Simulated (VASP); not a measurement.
# CsGdO3 (Pm-3m) in VASP: a series of runs

Runs on CsGdO3. Level: r2SCAN+D4+U. Tasks: single point.

Program: VASP 6.6.1. These are calculated values, not measurements. Logs are shortened: lines on timing, memory, paths and dates and some standing lists are left out, and cuts for length are marked.

### 1 The cell of the first run

Symmetry: Pm-3m, No. 221, cubic system. The conventional cell has a = 4.545 Å, b = 4.545 Å, c = 4.545 Å, α = 90.00°, β = 90.00°, γ = 90.00°. Cs (site symmetry m-3m) has 12 O at 3.21 Å and 8 Gd at 3.94 Å within 4.2 Å. Gd (site symmetry m-3m) has 6 O at 2.27 Å within 3.0 Å. O (site symmetry 4/mmm) has 2 Gd at 2.27 Å within 3.0 Å.

### 2 Single point, r2SCAN+D4+U, collinear spin, ferromagnetic start

Contents of POSCAR:

```
CsGdO3
1.0
    4.5454500000      0.0000000000      0.0000000000
    0.0000000000      4.5454500000      0.0000000000
    0.0000000000      0.0000000000      4.5454500000
Cs Gd O
1 1 3
Direct
    0.0000000000      0.0000000000      0.0000000000
    0.5000000000      0.5000000000      0.5000000000
    0.5000000000      0.5000000000      0.0000000000
    0.5000000000      0.0000000000      0.5000000000
    0.0000000000      0.5000000000      0.5000000000
```

Contents of INCAR.step1:

```
SYSTEM = CsGdO3
ALGO = Normal
EDIFF = 1E-4
ENCUT = 520
GGA = PE
ISMEAR = 1
ISPIN = 2
LASPH = .TRUE.
LCHARG = .FALSE.
LDAU = .TRUE.
LDAUJ = 0 0 0
LDAUL = -1 3 -1
LDAUTYPE = 2
LDAUU = 0 3.5 0
LMAXMIX = 6
LREAL = .FALSE.
LWAVE = .TRUE.
MAGMOM = 0 9.1 0 0 0
NBANDS = 34
NELM = 150
PREC = Accurate
SIGMA = 0.5
```

Contents of INCAR.step2:

```
SYSTEM = CsGdO3
ALGO = Normal
EDIFF = 1E-7
ENCUT = 520
ISIF = 2
ISMEAR = 1
ISPIN = 2
ISTART = 1
IVDW = 13
LASPH = .TRUE.
LCHARG = .FALSE.
LDAU = .TRUE.
LDAUJ = 0 0 0
LDAUL = -1 3 -1
LDAUPRINT = 1
LDAUTYPE = 2
LDAUU = 0 3.5 0
LMAXMIX = 6
LMIXTAU = .TRUE.
LORBIT = 11
LREAL = .FALSE.
LWAVE = .FALSE.
MAGMOM = 0 9.1 0 0 0
METAGGA = R2SCAN
NBANDS = 34
NELM = 150
PREC = Accurate
SIGMA = 0.5
VDW_A1 = 0.51559235
VDW_A2 = 5.77342911
VDW_S6 = 1.0
VDW_S8 = 0.6018749
```

Contents of KPOINTS:

```
k-points
0
G
  3 3 3
  0 0 0
```

Potentials or basis: VASP PAW PBE potentials, release 64 (Cs_sv, Gd, O).

Command:

```sh
cat potpaw_PBE.64/Cs_sv/POTCAR potpaw_PBE.64/Gd/POTCAR potpaw_PBE.64/O/POTCAR > POTCAR
cp INCAR.step1 INCAR
mpirun -np 1 vasp_std > vasp.out
cp INCAR.step2 INCAR
mpirun -np 1 vasp_std > vasp.out
```

OUTCAR:

```text
SYSTEM = CsGdO3
   EDIFF = 1E-7
   ENCUT = 520
   ISIF = 2
   ISMEAR = 1
   ISPIN = 2
   ISTART = 1
   IVDW = 13
   LASPH = .TRUE.
   LORBIT = 11
   LREAL = .FALSE.
   METAGGA = R2SCAN
   NELM = 150
   PREC = Accurate

 ion  position               nearest neighbor table
   1  0.000  0.000  0.000-
   2  0.500  0.500  0.500-   3 2.27   4 2.27   5 2.27   3 2.27   4 2.27   5 2.27
   3  0.500  0.500  0.000-   2 2.27   2 2.27
   4  0.500  0.000  0.500-   2 2.27   2 2.27
   5  0.000  0.500  0.500-   2 2.27   2 2.27

  LATTYP: Found a simple cubic cell.
 ALAT       =     4.5454500000

  Lattice vectors:

 A1 = (   4.5454500000,   0.0000000000,   0.0000000000)
 A2 = (   0.0000000000,   4.5454500000,   0.0000000000)
 A3 = (   0.0000000000,   0.0000000000,   4.5454500000)

Analysis of symmetry for initial positions (statically):
=====================================================================
 Subroutine PRICEL returns:
 Original cell was already a primitive cell.

 Routine SETGRP: Setting up the symmetry group for a
 simple cubic supercell.

 Subroutine GETGRP returns: Found 48 space group operations
 (whereof 48 operations were pure point group operations)
 out of a pool of 48 trial point group operations.

The static configuration has the point symmetry O_h .

Analysis of symmetry for dynamics (positions and initial velocities):
=====================================================================
 Subroutine PRICEL returns:
 Original cell was already a primitive cell.

 Routine SETGRP: Setting up the symmetry group for a
 simple cubic supercell.

 Subroutine GETGRP returns: Found 48 space group operations
 (whereof 48 operations were pure point group operations)
 out of a pool of 48 trial point group operations.

The dynamic configuration has the point symmetry O_h .

Analysis of structural, dynamic, and magnetic symmetry:
=====================================================================
 Subroutine PRICEL returns:
 Original cell was already a primitive cell.

 Routine SETGRP: Setting up the symmetry group for a
 simple cubic supercell.

 Subroutine GETGRP returns: Found 48 space group operations
[... 169 lines left out ...]
  o =  0.9918  v =  0.0000 -0.0000 -0.0001  0.0000 -0.7876 -0.0861 -0.6101  0.0000  0.0000  0.0000  0.0000  0.0000  0.0000  0.0000      0.0000  0.0000  0.0000  0.0000  0.0000  0.0000  0.0000  0.0000  0.0000  0.0000  0.0000  0.0000  0.0000  0.0000
  o =  0.9918  v = -0.0000 -0.0000  0.0000 -0.0000 -0.0681  0.9963 -0.0527  0.0000  0.0000  0.0000  0.0000  0.0000  0.0000  0.0000      0.0000  0.0000  0.0000  0.0000  0.0000  0.0000  0.0000  0.0000  0.0000  0.0000  0.0000  0.0000  0.0000  0.0000

 number of electron      45.0000011 magnetization       4.9939901

 Free energy of the ion-electron system (eV)
  ---------------------------------------------------
  ext. energy  EPLUGINS =         0.00000000
  ---------------------------------------------------
  free energy    TOTEN  =       -93.81479180 eV

  energy without entropy =      -93.76510974  energy(sigma->0) =      -93.79823111

 E-fermi :   0.1901     XC(G=0): -10.2983

 val. band max:        0.0609752711   @ k =   0.3333   0.3333   0.0000
 cond. band min:       0.2870695774   @ k =   0.3333   0.3333   0.3333
 fundamental gap:      0.2260943063
 Fermi energy:         0.1901395738

 spin component 1

 k-point     1 :       0.0000    0.0000    0.0000
  band No.  band energies     occupation
      1     -43.7196      1.00000
      2     -20.5364      1.00000
      3     -20.5364      1.00000
      4     -20.5364      1.00000
      5     -19.4490      1.00000
      6     -16.1765      1.00000
[... 137 lines left out ...]
     33       9.2838     -0.00000
     34      10.4309      0.00000
 Fermi energy:         0.1901395738

 spin component 2

 k-point     1 :       0.0000    0.0000    0.0000
  band No.  band energies     occupation
      1     -40.0321      1.00000
      2     -19.5024      1.00000
      3     -18.1112      1.00000
      4     -18.1112      1.00000
      5     -18.1112      1.00000
      6     -17.5169      1.00000
[... 137 lines left out ...]
     33       9.5130     -0.00000
     34      10.4480      0.00000

------------------------ aborting loop because EDIFF is reached ----------------------------------------

  DFT-D4 for vdW energy calculation

  Edisp (eV):   -0.29846

  FORCE on cell =-STRESS in cart. coord.  units (eV):
  Direction    XX          YY          ZZ          XY          YZ          ZX
  --------------------------------------------------------------------------------------
  -------------------------------------------------------------------------------------
  Total      -0.53717    -0.53717    -0.53717     0.00000     0.00000     0.00000
  in kB      -9.16421    -9.16421    -9.16421     0.00000     0.00000     0.00000
  external pressure =       -9.16 kB  Pullay stress =        0.00 kB

 VOLUME and BASIS-vectors are now :
 -----------------------------------------------------------------------------
  energy-cutoff  :      520.00
  volume of cell :       93.91
      direct lattice vectors                 reciprocal lattice vectors
     4.545450000  0.000000000  0.000000000     0.220000220  0.000000000  0.000000000
     0.000000000  4.545450000  0.000000000     0.000000000  0.220000220  0.000000000
     0.000000000  0.000000000  4.545450000     0.000000000  0.000000000  0.220000220

 POSITION                                       TOTAL-FORCE (eV/Angst)
 -----------------------------------------------------------------------------------
      0.00000      0.00000      0.00000         0.000000      0.000000      0.000000
      2.27272      2.27272      2.27272         0.000000      0.000000      0.000000
      2.27272      2.27272      0.00000         0.000000      0.000000      0.000000
      2.27272      0.00000      2.27272         0.000000      0.000000      0.000000
      0.00000      2.27272      2.27272         0.000000      0.000000      0.000000
 -----------------------------------------------------------------------------------
    total drift:                                0.000000      0.000000      0.000000

  FREE ENERGIE OF THE ION-ELECTRON SYSTEM (eV)
  ---------------------------------------------------
  free  energy   TOTEN  =       -94.1132534478 eV

  energy  without entropy=      -94.0635713903  energy(sigma->0) =      -94.09669276

 total charge

# of ion       s       p       d       f       tot
--------------------------------------------------
    1        1.855   4.725   0.044   0.000   6.623
    2        2.042   5.681   0.494   6.970  15.187
    3        1.585   3.322   0.000   0.000   4.907
    4        1.585   3.322   0.000   0.000   4.907
    5        1.585   3.322   0.000   0.000   4.907
--------------------------------------------------
tot          8.652  20.371   0.538   6.970  36.531

 magnetization (x)

# of ion       s       p       d       f       tot
--------------------------------------------------
    1        0.003  -0.007   0.006   0.000   0.001
    2       -0.006  -0.167   0.103   6.826   6.757
    3       -0.011  -0.589   0.000   0.000  -0.600
    4       -0.011  -0.589   0.000   0.000  -0.600
    5       -0.011  -0.589   0.000   0.000  -0.600
--------------------------------------------------
tot         -0.037  -1.940   0.110   6.826   4.958
```

OUTCAR.step1:

```text
SYSTEM = CsGdO3
   EDIFF = 1E-4
   ENCUT = 520
   GGA = PE
   ISMEAR = 1
[... 530 lines left out ...]
      2.27272      2.27272      2.27272         0.000000      0.000000      0.000000
      2.27272      2.27272      0.00000         0.000000      0.000000      0.000000
      2.27272      0.00000      2.27272         0.000000      0.000000      0.000000
      0.00000      2.27272      2.27272         0.000000      0.000000      0.000000
 -----------------------------------------------------------------------------------
    total drift:                                0.000000      0.000000      0.000000

  FREE ENERGIE OF THE ION-ELECTRON SYSTEM (eV)
  ---------------------------------------------------
  free  energy   TOTEN  =       -36.4661485743 eV

  energy  without entropy=      -36.4430852084  energy(sigma->0) =      -36.45846079
```

OSZICAR.step1:

```text
N       E                     dE             d eps       ncg     rms          rms(c)
DAV:   1     0.401218718747E+03    0.40122E+03   -0.18862E+04   782   0.607E+03
[... 45 lines left out ...]
DAV:  47    -0.364662108161E+02    0.12213E-01   -0.22683E-02   820   0.618E+00    0.218E+00
DAV:  48    -0.364664816173E+02   -0.27080E-03   -0.13364E-02  1000   0.136E+00    0.200E+00
DAV:  49    -0.364667314591E+02   -0.24984E-03   -0.14933E-03   734   0.322E-01    0.165E+00
DAV:  50    -0.364662092968E+02    0.52216E-03   -0.71763E-04   770   0.791E-01    0.144E+00
DAV:  51    -0.364659800145E+02    0.22928E-03   -0.57180E-04   636   0.186E-01    0.117E+00
DAV:  52    -0.364661673917E+02   -0.18738E-03   -0.19842E-04   488   0.516E-01    0.109E+00
DAV:  53    -0.364661485743E+02    0.18817E-04   -0.27739E-04   538   0.160E-01
   1 F= -.36466149E+02 E0= -.36458461E+02  d E =-.230634E-01  mag=     4.9303
```

Wall time 8.5 min (1 thread of Intel Xeon 8259CL, shared host); peak memory 0.28 GiB.

What came out:

```yaml
Free_energy: -94.1133 eV
Pressure: -0.9 GPa
Band_gap_on_the_k_mesh: zero (filled and empty bands overlap)
Net_moment: 4.99 μB per cell
Site_moments: Cs +0.00; Gd +6.76; O -0.60 μB
Valence_electrons_inside_the_program's_atomic_spheres: Cs 6.62; Gd 15.19; O 4.91
Dispersion_energy_per_atom: -0.060 eV
```

Eigenvalues of the final occupation matrices:
```
    site  spin  trace                         eigenvalues
site 2 f     1   6.90  0.98 0.98 0.98 0.99 0.99 0.99 0.99
site 2 f     2   0.07  0.00 0.01 0.01 0.01 0.02 0.02 0.02
```

Caveat: the k points lie up to 0.46 Å⁻¹ apart; so wide a smearing shifts energies and pressures; the PAW data sets were made with another functional, which shifts forces and pressure a little; spin-orbit coupling is left out, which moves the levels of the heavy elements; a cell with one magnetic atom can't hold antiferromagnetic order, which such compounds often take.

### 3 Single point, r2SCAN+D4+U, collinear spin, ferromagnetic start

POSCAR is that of step 2.

Contents of INCAR.step1:

```
ALGO = Normal
EDIFF = 1E-4
ENCUT = 520
GGA = PE
ISMEAR = 1
ISPIN = 2
LASPH = T
LCHARG = F
LDAU = T
LDAUJ = 0 0 0
LDAUL = -1 3 -1
LDAUTYPE = 2
LDAUU = 0 3.5 0
LMAXMIX = 6
LREAL = F
LWAVE = T
MAGMOM = 0 9.1 0 0 0
NBANDS = 34
NELM = 150
PREC = Accurate
SIGMA = 0.3
```

Contents of INCAR.step2:

```
ALGO = Normal
EDIFF = 1E-7
ENCUT = 520
ISIF = 2
ISMEAR = 1
ISPIN = 2
ISTART = 1
IVDW = 13
LASPH = T
LCHARG = F
LDAU = T
LDAUJ = 0 0 0
LDAUL = -1 3 -1
LDAUPRINT = 1
LDAUTYPE = 2
LDAUU = 0 3.5 0
LMAXMIX = 6
LMIXTAU = T
LORBIT = 11
LREAL = F
LWAVE = F
MAGMOM = 0 9.1 0 0 0
METAGGA = R2SCAN
NBANDS = 34
NELM = 150
PREC = Accurate
SIGMA = 0.3
VDW_A1 = 0.51559235
VDW_A2 = 5.77342911
VDW_S6 = 1.0
VDW_S8 = 0.6018749
```

Contents of KPOINTS:

```
k-points
0
Gamma
  3 3 3
```

Potentials or basis: VASP PAW PBE potentials, release 64 (Cs_sv, Gd, O).

Command:

```sh
cat potpaw_PBE.64/Cs_sv/POTCAR potpaw_PBE.64/Gd/POTCAR potpaw_PBE.64/O/POTCAR > POTCAR
cp INCAR.step1 INCAR
mpirun -np 1 vasp_std > vasp.out
cp INCAR.step2 INCAR
mpirun -np 1 vasp_std > vasp.out
```

It took 6.9 min on 1 thread of Intel Xeon 8259CL, shared host; peak memory 0.28 GiB.

It converged, with:

* Free energy: -94.0994 eV
* Pressure: -1.4 GPa
* Band gap on the k mesh: zero (filled and empty bands overlap)
* Net moment: 5.00 μB per cell
* Site moments: Cs +0.01; Gd +6.75; O -0.60 μB
* Valence electrons inside the program's atomic spheres: Cs 6.62; Gd 15.18; O 4.91
* Dispersion energy per atom: -0.060 eV

Levels at points of the mesh, in eV from the Fermi level:
Spin up:
| k point | band 21 | band 22 | band 23 | band 24 | band 25 | band 26 | band 27 | band 28 |
| --- | --- | --- | --- | --- | --- | --- | --- | --- |
| (0.00, 0.00, 0.00) | -0.45 | -0.29 | -0.29 | -0.29 | 0.48 | 0.48 | 0.48 | 5.31 |
Spin down:
| k point | band 17 | band 18 | band 19 | band 20 | band 21 | band 22 | band 23 | band 24 |
| --- | --- | --- | --- | --- | --- | --- | --- | --- |
| (0.00, 0.00, 0.00) | -1.48 | -1.32 | -1.32 | -1.32 | 6.12 | 6.12 | 6.12 | 6.24 |

Eigenvalues of the final occupation matrices:
```tsv
site	spin	trace	eigenvalues
site 2 f	1	6.90	0.98 0.98 0.98 0.99 0.99 0.99 0.99
site 2 f	2	0.07	0.00 0.01 0.01 0.01 0.02 0.02 0.02
```

Caveat: the k points lie up to 0.46 Å⁻¹ apart; so wide a smearing shifts energies and pressures; the PAW data sets were made with another functional, which shifts forces and pressure a little; spin-orbit coupling is left out, which moves the levels of the heavy elements; a cell with one magnetic atom can't hold antiferromagnetic order, which such compounds often take. The state reached can hang on the start; a lower one may exist.

The gap in the log of VASP goes by the Fermi energy; the results here count the filled bands.